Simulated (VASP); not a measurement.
# NaMgF3 (Pm-3m) in VASP: a series of runs

The runs below take NaMgF3 through single point, relaxation of cell and atoms, with PBEsol.

All numbers are computed with VASP 6.6.1; they aren't measurements. Logs are shortened: lines on timing, memory, paths and dates and some standing lists are left out, and cuts for length are marked.

### Step 1. The cell of the first run

The structure is cubic, space group Pm-3m (No. 221). The conventional cell has a = 3.907 Å, b = 3.907 Å, c = 3.907 Å, α = 90.00°, β = 90.00°, γ = 90.00°. Na (site symmetry m-3m) has 12 F at 2.76 Å and 8 Mg at 3.38 Å within 3.6 Å. Within 2.6 Å of Mg (site symmetry m-3m) lie 6 F at 1.95 Å. F (site symmetry 4/mmm) has 2 Mg at 1.95 Å within 2.6 Å.

### Step 2. Single point, PBEsol

Contents of INCAR:

```
PREC = Accurate
ENCUT = 520
EDIFF = 1E-6
ISMEAR = 0
SIGMA = 0.02
LREAL = False
LASPH = True
NELM = 100
ALGO = Normal
ISIF = 2
LWAVE = False
LCHARG = False
GGA = PS
NBANDS = 23
```

Contents of KPOINTS:

```
Automatic mesh
0
Gamma
  6 6 6
```

Contents of POSCAR:

```
NaMgF3
1.0
    3.9072611318      0.0000000000      0.0000000000
    0.0000000000      3.9072611318      0.0000000000
    0.0000000000      0.0000000000      3.9072611318
Na Mg F
1 1 3
Direct
    0.0000000000      0.0000000000      0.0000000000
    0.5000000000      0.5000000000      0.5000000000
    0.5000000000      0.5000000000      0.0000000000
    0.5000000000      0.0000000000      0.5000000000
    0.0000000000      0.5000000000      0.5000000000
```

Potentials or basis: VASP PAW PBE potentials, release 64 (Na_pv, Mg, F).

The run is started by

```bash
cat potpaw_PBE.64/Na_pv/POTCAR potpaw_PBE.64/Mg/POTCAR potpaw_PBE.64/F/POTCAR > POTCAR
mpirun -np 1 vasp_std > vasp.out
```

OUTCAR:

```text
PREC = Accurate
   ENCUT = 520
   EDIFF = 1E-6
   ISMEAR = 0
   LREAL = False
   LASPH = True
   NELM = 100
   ISIF = 2
   GGA = PS

 ion  position               nearest neighbor table
   1  0.000  0.000  0.000-
   2  0.500  0.500  0.500-   3 1.95   4 1.95   5 1.95   3 1.95   4 1.95   5 1.95
   3  0.500  0.500  0.000-   2 1.95   2 1.95
   4  0.500  0.000  0.500-   2 1.95   2 1.95
   5  0.000  0.500  0.500-   2 1.95   2 1.95

  LATTYP: Found a simple cubic cell.
 ALAT       =     3.9072611318

  Lattice vectors:

 A1 = (   3.9072611318,   0.0000000000,   0.0000000000)
 A2 = (   0.0000000000,   3.9072611318,   0.0000000000)
 A3 = (   0.0000000000,   0.0000000000,   3.9072611318)

Analysis of symmetry for initial positions (statically):
=====================================================================
 Subroutine PRICEL returns:
 Original cell was already a primitive cell.

 Routine SETGRP: Setting up the symmetry group for a
 simple cubic supercell.

 Subroutine GETGRP returns: Found 48 space group operations
 (whereof 48 operations were pure point group operations)
 out of a pool of 48 trial point group operations.

The static configuration has the point symmetry O_h .

Analysis of symmetry for dynamics (positions and initial velocities):
=====================================================================
 Subroutine PRICEL returns:
 Original cell was already a primitive cell.

 Routine SETGRP: Setting up the symmetry group for a
 simple cubic supercell.

 Subroutine GETGRP returns: Found 48 space group operations
 (whereof 48 operations were pure point group operations)
 out of a pool of 48 trial point group operations.

The dynamic configuration has the point symmetry O_h .

 Subroutine INISYM returns: Found 48 space group operations
 (whereof 48 operations are pure point group operations),
 and found     1 'primitive' translations

----------------------------------------------------------------------------------------

                                     Primitive cell

  volume of cell :      59.6509

  direct lattice vectors                    reciprocal lattice vectors
     3.907261132  0.000000000  0.000000000     0.255933752  0.000000000  0.000000000
     0.000000000  3.907261132  0.000000000     0.000000000  0.255933752  0.000000000
     0.000000000  0.000000000  3.907261132     0.000000000  0.000000000  0.255933752

  length of vectors
     3.907261132  3.907261132  3.907261132     0.255933752  0.255933752  0.255933752

  position of ions in fractional coordinates (direct lattice)
     0.000000000  0.000000000  0.000000000
     0.500000000  0.500000000  0.500000000
     0.500000000  0.500000000  0.000000000
     0.500000000  0.000000000  0.500000000
     0.000000000  0.500000000  0.500000000

  ion indices of the primitive-cell ions
   primitive index   ion index
                 1           1
                 2           2
                 3           3
                 4           4
                 5           5

----------------------------------------------------------------------------------------

 KPOINTS: Automatic mesh

Automatic generation of k-mesh.
 Grid dimensions read from file:
 generate k-points for:    6    6    6

 Generating k-lattice:

  Cartesian coordinates                     Fractional coordinates (reciprocal lattice)
     0.042655625  0.000000000  0.000000000     0.166666667  0.000000000  0.000000000
     0.000000000  0.042655625  0.000000000     0.000000000  0.166666667  0.000000000
     0.000000000  0.000000000  0.042655625     0.000000000  0.000000000  0.166666667

  Length of vectors
     0.042655625  0.042655625  0.042655625

  Shift w.r.t. Gamma in fractional coordinates (k-lattice)
     0.000000000  0.000000000  0.000000000

 Subroutine IBZKPT returns following result:
 ===========================================

 Found     20 irreducible k-points:

 Following reciprocal coordinates:
            Coordinates               Weight
  0.000000  0.000000  0.000000      1.000000
  0.166667  0.000000  0.000000      6.000000
  0.333333  0.000000  0.000000      6.000000
  0.500000  0.000000  0.000000      3.000000
  0.166667  0.166667  0.000000     12.000000
  0.333333  0.166667  0.000000     24.000000
[... 12 lines left out ...]
  0.500000  0.500000  0.333333      6.000000
  0.500000  0.500000  0.500000      1.000000
   k-points           NKPTS =     20   k-points in BZ     NKDIM =     20   number of bands    NBANDS=     23
   number of dos      NEDOS =    301   number of ions     NIONS =      5
   total plane-waves  NPLWV =  27000
   dimension x,y,z NGX =    30 NGY =   30 NGZ =   30
   dimension x,y,z NGXF=    60 NGYF=   60 NGZF=   60
   ions per type =               1   1   3
   NGX,Y,Z   is equivalent  to a cutoff of  12.76, 12.76, 12.76 a.u.
   NGXF,Y,Z  is equivalent  to a cutoff of  25.53, 25.53, 25.53 a.u.
 SYSTEM =  unknown system
   PREC   = accura    normal or accurate (medium, high low for compatibility)
   ISTART =      0    job   : 0-new  1-cont  2-samecut
   ICHARG =      2    charge: 1-file 2-atom 10-const
   ISPIN  =      1    spin polarized calculation?
   LNONCOLLINEAR =      F non collinear calculations
   LSORBIT =      F    spin-orbit coupling
   LASPH  =      T    aspherical Exc in radial PAW
   ENCUT  =  520.0 eV  38.22 Ry    6.18 a.u.   7.26  7.26  7.26*2*pi/ulx,y,z
   NELM   =    100;   NELMIN=  2; NELMDL= -5     # of ELM steps
   EDIFF  = 0.1E-05   stopping-criterion for ELM
   LREAL  =      F    real-space projection
   EDIFFG = 0.1E-04   stopping-criterion for IOM
   NSW    =      0    number of steps for IOM
   IBRION =     -1    ionic relax: 0-MD 1-quasi-New 2-CG
   NFREE  =      0    steps in history (QN), initial steepest desc. (CG)
   ISIF   =      2    stress and relaxation
   ISYM   =      2    0-nonsym 1-usesym 2-fastsym
   POTIM  = 0.5000    time-step for ionic-motion
   TEBEG  =    0.0;   TEEND  =   0.0 temperature during run
   PSTRESS=    0.0 pullay stress
   NELECT =      30.0000    total number of electrons
   NUPDOWN=      -1.0000    fix difference up-down
   EMIN   =  10.00;   EMAX   =-10.00  energy-range for DOS
   EFERMI =   0.00;   METHOD = LEGACY
   ISMEAR =     0;   SIGMA  =   0.02  broadening in eV -4-tet -1-fermi 0-gaus
   EFERMI_NEDOS =   21; number of points for ismear=-14 and -15
   IALGO  =     38    algorithm
   IMIX   =      4    mixing-type and parameters
     AMIX     =   0.40;   BMIX     =  1.00
     AMIX_MAG =   1.60;   BMIX_MAG =  1.00
  volume/ion in A,a.u.               =      11.93        80.51
  Fermi-wavevector in a.u.,A,eV,Ry     =   1.301896  2.460226 23.060950  1.694932
  Thomas-Fermi vector in A             =   2.432999
   LORBIT       =      0    0 simple, 1 ext, 2 COOP (PROOUT), +10 PAW based schemes
   GGA     = PS    functional components
   LHFCALC =     F    Hartree Fock is set to
   AEXX    =    0.0000 exact exchange contribution
   IVDW    =     0    specifies the selected vdW correction
   LEPSILON=     F    determine dielectric tensor
   LRPA    =     F    only Hartree local field effects (RPA)
 non-spin polarized calculation
 Gauss-broadening in eV      SIGMA  =   0.02
  energy-cutoff  :      520.00
  volume of cell :       59.65
 maximum number of plane-waves:      1640
 NGX is ok and might be reduce to    30
   NGX = 15   NGY = 15   NGZ = 15

 number of electron      30.0000013 magnetization

 Free energy of the ion-electron system (eV)
  ---------------------------------------------------
  ext. energy  EPLUGINS =         0.00000000
  ---------------------------------------------------
  free energy    TOTEN  =       -25.01832616 eV

  energy without entropy =      -25.01832616  energy(sigma->0) =      -25.01832616

 E-fermi :  -1.4611     XC(G=0):  -9.5100

 val. band max:       -1.5722239913   @ k =   0.5000   0.5000   0.5000
 cond. band min:       4.4003504318   @ k =   0.0000   0.0000   0.0000
 fundamental gap:      5.9725744231
 Fermi energy:        -1.4611147526

 k-point     1 :       0.0000    0.0000    0.0000
  band No.  band energies     occupation
      1     -21.8407      2.00000
      2     -21.5765      2.00000
      3     -21.5765      2.00000
      4     -21.5765      2.00000
      5     -21.0063      2.00000
      6     -21.0063      2.00000
[... 15 lines left out ...]
     22      13.9996      0.00000
     23      14.6175      0.00000

 k-point     2 :       0.1667    0.0000    0.0000
  band No.  band energies     occupation
      1     -21.8340      2.00000
      2     -21.5761      2.00000
      3     -21.5761      2.00000
      4     -21.5424      2.00000
      5     -21.0376      2.00000
      6     -21.0050      2.00000
[... 15 lines left out ...]
     22      14.8489      0.00000
     23      14.8489      0.00000

 k-point     3 :       0.3333    0.0000    0.0000
  band No.  band energies     occupation
      1     -21.8304      2.00000
      2     -21.5752      2.00000
      3     -21.5752      2.00000
      4     -21.4347      2.00000
      5     -21.1290      2.00000
      6     -21.0000      2.00000
[... 15 lines left out ...]
     22      15.1128      0.00000
     23      15.1129      0.00000
[... 391 lines left out ...]
 k-point    19 :       0.5000    0.5000    0.3333
  band No.  band energies     occupation
      1     -21.6086      2.00000
      2     -21.6086      2.00000
      3     -21.5833      2.00000
      4     -21.2301      2.00000
      5     -21.1936      2.00000
      6     -21.1936      2.00000
[... 15 lines left out ...]
     22      12.7721      0.00000
     23      14.6183      0.00000

 k-point    20 :       0.5000    0.5000    0.5000
  band No.  band energies     occupation
      1     -21.5867      2.00000
      2     -21.5867      2.00000
      3     -21.5867      2.00000
      4     -21.2139      2.00000
      5     -21.2139      2.00000
      6     -21.2139      2.00000
[... 15 lines left out ...]
     22      11.6688      0.00000
     23      14.4521      0.00000

------------------------ aborting loop because EDIFF is reached ----------------------------------------

  FORCE on cell =-STRESS in cart. coord.  units (eV):
  Direction    XX          YY          ZZ          XY          YZ          ZX
  --------------------------------------------------------------------------------------
  -------------------------------------------------------------------------------------
  Total       -0.2199782     -0.2199782     -0.2199782     -0.0000000     -0.0000000      0.0000000
  in kB       -5.9084404     -5.9084404     -5.9084404     -0.0000000     -0.0000000      0.0000000
  external PRESSURE =      -5.9084404 kB  Pullay stress =       0.0000000 kB

 VOLUME and BASIS-vectors are now :
 -----------------------------------------------------------------------------
  energy-cutoff  :      520.00
  volume of cell :       59.65
      direct lattice vectors                 reciprocal lattice vectors
     3.907261132  0.000000000  0.000000000     0.255933752  0.000000000  0.000000000
     0.000000000  3.907261132  0.000000000     0.000000000  0.255933752  0.000000000
     0.000000000  0.000000000  3.907261132     0.000000000  0.000000000  0.255933752

 POSITION                                       TOTAL-FORCE (eV/Angst)
 -----------------------------------------------------------------------------------
      0.00000      0.00000      0.00000         0.000000      0.000000      0.000000
      1.95363      1.95363      1.95363         0.000000      0.000000      0.000000
      1.95363      1.95363      0.00000         0.000000      0.000000      0.000000
      1.95363      0.00000      1.95363         0.000000      0.000000      0.000000
      0.00000      1.95363      1.95363         0.000000      0.000000      0.000000
 -----------------------------------------------------------------------------------
    total drift:                                0.000000      0.000000     -0.000000

  FREE ENERGIE OF THE ION-ELECTRON SYSTEM (eV)
  ---------------------------------------------------
  free  energy   TOTEN  =       -25.0183261596 eV

  energy  without entropy=      -25.0183261596  energy(sigma->0) =      -25.01832616
```

Wall time 35 s (1 thread of Intel Xeon 8259CL, shared host); peak memory 0.18 GiB.

What came out:

```
Free energy            : -25.0183 eV
Pressure               : -0.6 GPa
Band gap on the k mesh : 5.97 eV (least direct gap 6.43 eV)
```

Caveat: the PAW data sets were made with another functional, which shifts forces and pressure a little. A k mesh can miss the band edges.

[end of part 1 of 2]
